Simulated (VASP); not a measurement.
# Sb2Pt (Geversite): molecular dynamics, part 3 of 3

Wanted: temperature and structure of Sb2Pt (Geversite) along a short trajectory. The start is a cell from a database of measured crystal structures.

VASP 6.6.1, plane waves and PAW; the level of theory is named at each step.

So far. Step 2 (Relax the host): The run ended after 3 ionic steps, 0.223 eV below its first step, once forces and stress met EDIFFG = -0.03.

**3. Molecular dynamics (continued)**

Level of this step: molecular dynamics on a force field learned on the fly from PBE, most frames from the fitted field; plane waves and PAW (Pt, Sb) (VASP).

Parts of OUTCAR (step 3):

```text
 Found      8 irreducible k-points:

   k-points           NKPTS =      8   k-points in BZ     NKDIM =      8   number of bands    NBANDS=    104

   dimension x,y,z NGX =    36 NGY =   36 NGZ =   36
   dimension x,y,z NGXF=    72 NGYF=   72 NGZF=   72

   ENCUT  =  220.0 eV  16.17 Ry    4.02 a.u.  11.20 11.20 11.20*2*pi/ulx,y,z

   NELECT =     160.0000    total number of electrons

 E-fermi :   8.4509

 k-point     1 :       0.0000    0.0000    0.0000
  band No.  band energies     occupation
    ...
     79       8.2867      1.74086
     80       8.3439      1.55150
     81       8.4367      1.08257
     82       8.4432      1.04480
     83       8.5136      0.65145
     84       8.5562      0.45549
     85       8.5739      0.38723
     86       8.6157      0.25755
     87       8.7344      0.07195
     88       9.5470      0.00001
    ...

 k-point     2 :       0.5000    0.0000    0.0000
  band No.  band energies     occupation
    ...
     76       7.7597      1.99934
     77       8.0290      1.98514
     78       8.1435      1.94506
     79       8.1918      1.90565
     80       8.3893      1.34320
     81       9.1533      0.00058
     82       9.3181      0.00009
     83       9.9202      0.00000
     84       9.9348      0.00000
     85      10.0255      0.00000
    ...

  Total       -5.0748679     -1.6344148     -3.6763319     -0.1112930      1.1717098      0.3078292
  in kB      -14.4949220     -4.6682426    -10.5004003     -0.3178768      3.3466571      0.8792269
  external PRESSURE =      -9.8878550 kB  Pullay stress =       0.0000000 kB

  energy-cutoff  :      220.00
  volume of cell :      560.94
      direct lattice vectors                 reciprocal lattice vectors
     0.000000000  6.545806261  6.545806261    -0.076384784  0.076384784  0.076384784
     6.545806261  0.000000000  6.545806261     0.076384784 -0.076384784  0.076384784
     6.545806261  6.545806261  0.000000000     0.076384784  0.076384784 -0.076384784

 POSITION                                       TOTAL-FORCE (eV/Angst)
 -----------------------------------------------------------------------------------
      0.20614      3.27354      3.38270        -1.886715     -0.719106     -1.135194
      6.53612      3.20682      3.35287         0.305707      1.311292     -0.276171
      9.75011      3.31197      6.51276         0.313640      0.220506      0.003085
      3.25889      3.25111      6.42735        -0.069295      0.161437      0.761191
      3.37861      6.58660      9.81660        -0.397315     -0.521524      0.452013
      9.91304      6.60319      9.75804        -0.920467     -0.183985     -0.104170
      6.62346     13.03353      6.57875        -0.383800      0.420427     -0.194119
      6.43516      6.60676      6.62445        -0.008057     -0.428164     -0.392906
      8.77612      7.47742      5.60574         0.737196     -0.302324      0.035858
      2.53683      7.40168      5.83695        -0.092256     -0.766719     -0.834885
      7.33472      5.56600      8.97118         0.826644      1.882544     -0.032234
      7.41536      5.81952      2.50559        -0.033281     -0.934153     -0.023047
      5.59026      9.08079      7.53327         0.573742     -0.397132     -1.157559
      5.68358      2.29887      7.42328         0.044535      0.543086     -0.118992
      4.08739      4.15044      4.03430        -0.091351     -0.270610     -0.155469
     10.71423     10.50787     10.55082        -0.511992      0.755143      0.446483
     10.50845      5.80721      7.16089         0.394657      0.019003      0.635513
      4.08159      5.59216      7.47226         0.274242      0.529218     -0.643820
      5.83934      7.38641     10.68708        -0.377327     -0.968608     -0.037175
      5.73844      7.46560      4.06048        -0.219262     -0.593734      0.812600
      7.34658     10.64818      5.70650         0.184598     -0.000828      1.400461
      7.28796      4.05949      5.77097        -0.062115      0.316704      0.136206
      2.42079      2.39102      2.37631         1.037804      0.282188      0.249317
      8.92119      8.99553      8.89776         0.365574     -0.359739      0.172364
 -----------------------------------------------------------------------------------
    total drift:                                0.005104     -0.005075     -0.000650

  FREE ENERGIE OF THE ION-ELECTRON SYSTEM (eV)
  ---------------------------------------------------
  free  energy   TOTEN  =      -125.0898127047 eV

  energy  without entropy=     -124.8722571704  energy(sigma->0) =     -124.98103494

[... 7 further parts left out ...]
```

CONTCAR:

```
Sb2Pt
   1.00000000000000
     0.0000000000000000    6.5458062611000001    6.5458062611000001
     6.5458062611000001    0.0000000000000000    6.5458062611000001
     6.5458062611000001    6.5458062611000001    0.0000000000000000
  Pt              Sb
     8    16
Direct
     0.4924334865137685    0.0260307840914855    0.0080180645063367
     0.0022697244850740    0.5108415043649964    0.4874035642934135
     0.0054038648528424   -0.0081016748832597    0.4990070844398515
     0.4895758543395574    0.4904071660805400    0.0077903191019749
    -0.0041164552422259    0.5060671453417978    0.0097140866398650
     0.4937902178229990   -0.0024533212610515    0.5157983435632625
    -0.0093437799285903    0.0131526434681345    0.0003933419145280
     0.5191148065422678    0.4924882768625289    0.4910720909596985
     0.3283705397847876    0.5279166700066291    0.8118017564325553
     0.8178316095728959    0.0760037227088214    0.3127557806757874
     0.5496166109513008    0.8206745406332530    0.3006640704074677
     0.0679932664380542    0.3147009349317239    0.8178568144534195
     0.8422725696369099    0.3076362861888137    0.5443292212866766
     0.3088431320859111    0.8266975699629286    0.0423240412164932
     0.3115706254599438    0.3027483913486750    0.3228564279530924
     0.7896290893860854    0.8229259950337661    0.8144003303114016
     0.1889719974649730    0.9058047898031133    0.6973614995371854
     0.6858977194232928    0.4559460592714772    0.1684785019338014
     0.9345732649511802    0.6951021391661270    0.1971746814287772
     0.4433658421607753    0.1776803812917259    0.6968451974341372
     0.6887259470423093    0.1813008322172621    0.9383090048088784
     0.1947061367585436    0.6844744901274736    0.4275955851088589
     0.1798102287990862    0.1798918776487772    0.1895053475642515
     0.6852420730797542    0.6749378921881045    0.6869825578593307
```

The trajectory, sampled:

```tsv
time (fs)	T (K)	potential (meV/atom)	conserved (meV/atom)
2.0	1000	0.0	0.00
164.0	392	76.6	1.27
340.0	292	88.9	1.16
504.0	575	53.7	1.07
666.0	453	68.8	1.08
830.0	684	40.2	1.02
1006.0	410	74.6	1.49
1168.0	413	74.2	1.49
1332.0	636	46.5	1.38
1494.0	462	68.2	1.56
1670.0	526	60.2	1.54
1834.0	475	66.6	1.54
1996.0	462	68.2	1.55
2160.0	585	53.0	1.54
2336.0	561	55.9	1.52
2500.0	456	69.1	1.64
```

Mean square displacement at the end: Pt 0.020 Å², Sb 0.027 Å².

Positions (Å) at 2500.0 fs:

```xyz
24
Lattice="0.000 6.546 6.546 6.546 0.000 6.546 6.546 6.546 0.000" Properties=species:S:1:pos:R:3 pbc="T T T"
Pt    0.223    3.276    3.394
Pt    6.534    3.205    3.359
Pt    9.759    3.302    6.528
Pt    3.261    3.256    6.415
Pt    3.376    6.582    9.831
Pt    9.906    6.609    9.762
Pt    0.089    6.487    6.571
Pt    6.438    6.612    6.622
Sb    8.770    7.463    5.605
Sb    2.545    7.401    5.851
Sb    7.340    5.566    8.970
Sb    7.414    5.799    2.505
Sb    5.577    9.076    7.527
Sb    5.688    2.299    7.433
Sb    4.095    4.153    4.021
Sb   10.718   10.500   10.555
Sb   10.494    5.802    7.166
Sb    4.087    5.593    7.474
Sb    5.841    7.408   10.668
Sb    5.724    7.464    4.065
Sb    7.329   10.650    5.695
Sb    7.279    4.073    5.755
Sb    2.418    2.417    2.355
Sb    8.915    8.982    8.903
```

This step gave:

| Item | Value |
| --- | --- |
| electronic cycles | 467 |
| electrons | 160 |
| mean temperature over the second half | 504.4 K |
| mean potential energy over the second half | -5.213 eV/atom |
| drift of conserved energy | 0.05079 meV/atom/ps |
| first principles steps | 48 |

Second half of the stage. Table of pair distribution g(r) by r; read off at these points:

```tsv
r (Å)	Sb-Sb	Sb-Pt	Pt-Pt
0.04	0	0	0
0.30	0	0	0
0.64	0	0	0
0.90	0	0	0
1.16	0	0	0
1.41	0	0	0
1.76	0	0	0
2.01	0	0	0
2.27	0	0	0
2.61	0	6.18	0
2.87	1.85	2.19	0
3.13	0	0	0
3.39	0.41	0	0
3.64	4.13	0	0
3.73	3.63	0	0
3.99	3.54	0.36	0
4.24	0.516	4.51	0
4.59	0	0.097	11.1
4.84	0	0	1.52
5.10	0.005	0.152	0
5.36	0.895	1.96	0
5.44	0.987	1.63	0
5.70	0.45	0.027	0
5.96	2.58	0.122	0
```

The mean square displacement (Pt) oscillates, so the rows of the table below give means over windows of 100 fs about each position, cut where the curve ends. Its first 14 maxima inside the range that stand out by 2 % of the span (fs: Å²): 84.0: 0.0221, 358.0: 0.0237, 462.0: 0.0126, 610.0: 0.0247, 756.0: 0.0179, 882.0: 0.0172, 1028.0: 0.0205, 1196.0: 0.0242, 1302.0: 0.017, 1428.0: 0.022, 1596.0: 0.0187, 1720.0: 0.0183, 1846.0: 0.0186, 1994.0: 0.0155. Its first 14 minima: 274.0: 0.008, 420.0: 0.0113, 504.0: 0.0113, 694.0: 0.0106, 820.0: 0.0086, 944.0: 0.0103, 1112.0: 0.0093, 1260.0: 0.0132, 1344.0: 0.0134, 1512.0: 0.011, 1658.0: 0.0116, 1784.0: 0.0113, 1930.0: 0.0125, 2036.0: 0.0136.

From every step, with the plain mean of all displacements taken off; figures from the saved frames alone differ a little. The mean square displacement by time; means over each step:

```tsv
time (fs)	Pt (Å²)	Sb (Å²)
100	0.0200	0.0263
200	0.0125	0.0160
300	0.0148	0.0221
400	0.0157	0.0221
500	0.0121	0.0181
600	0.0208	0.0189
700	0.0139	0.0206
800	0.0127	0.0205
900	0.0144	0.0207
1000	0.0163	0.0221
1100	0.0124	0.0177
1200	0.0203	0.0264
1300	0.0151	0.0141
1400	0.0183	0.0240
1500	0.0133	0.0188
1600	0.0162	0.0223
1700	0.0153	0.0247
1800	0.0140	0.0179
1900	0.0152	0.0215
2000	0.0145	0.0208
2100	0.0169	0.0209
2200	0.0162	0.0184
2300	0.0150	0.0225
2400	0.0145	0.0162
```

Root mean square errors on the training set, last refits. Fit errors, by row:

```tsv
energy (eV/atom)	force (eV/Å)	stress (kbar)
2.27e-4	0.01685	0.286
2.31e-4	0.01747	0.3026
2.09e-4	0.01786	0.3079
1.78e-4	0.01926	0.3195
1.95e-4	0.01971	0.3156
```

**4. Summary of results**

```yaml
stage_1_nve_from_1000_k: mean temperature over the second half 504 K
```

What this shows: Over the second half of the last stage the temperature averages 504 K (no thermostat; its first frame stands at 1000 K). The stage lasts 2498 fs, and over its second half the mean square displacements average 0.015 Å² for Pt and 0.020 Å² for Sb. In the last stage all atoms vibrate about fixed places. The run is short and the cell small, so averages carry sampling noise and a crystal can overheat past its melting point. Pair distances beyond half the cell's width count periodic images.

Run times and hardware (VASP, PBE, Sb2Pt), all on 4 MPI ranks of AMD EPYC 7R43 (Zen 3), shared host:

| run | atoms | k-mesh | cutoff | wall time |
| --- | --- | --- | --- | --- |
| cell relaxation | 12 | 3×3×3 | 350 eV | 25 s |
| dynamics of 1250 steps and a learned force field | 24 | 2×2×2 | 220 eV | 19 min |

[Lines on the potential files, build, host, timing and source positions are cut from VASP's logs without a mark.]

[Logs are printed without paths, hosts, clocks, repeated set-up lines and the standing remarks that a program may print on its own settings, such as how far it seeks lower states.]

[Hosts, paths, dates, database ids (printed as entryN), source tags and the programs' standing remarks are cut or masked in the printed files.]

[Runs that stopped without an error message from VASP are left out.]
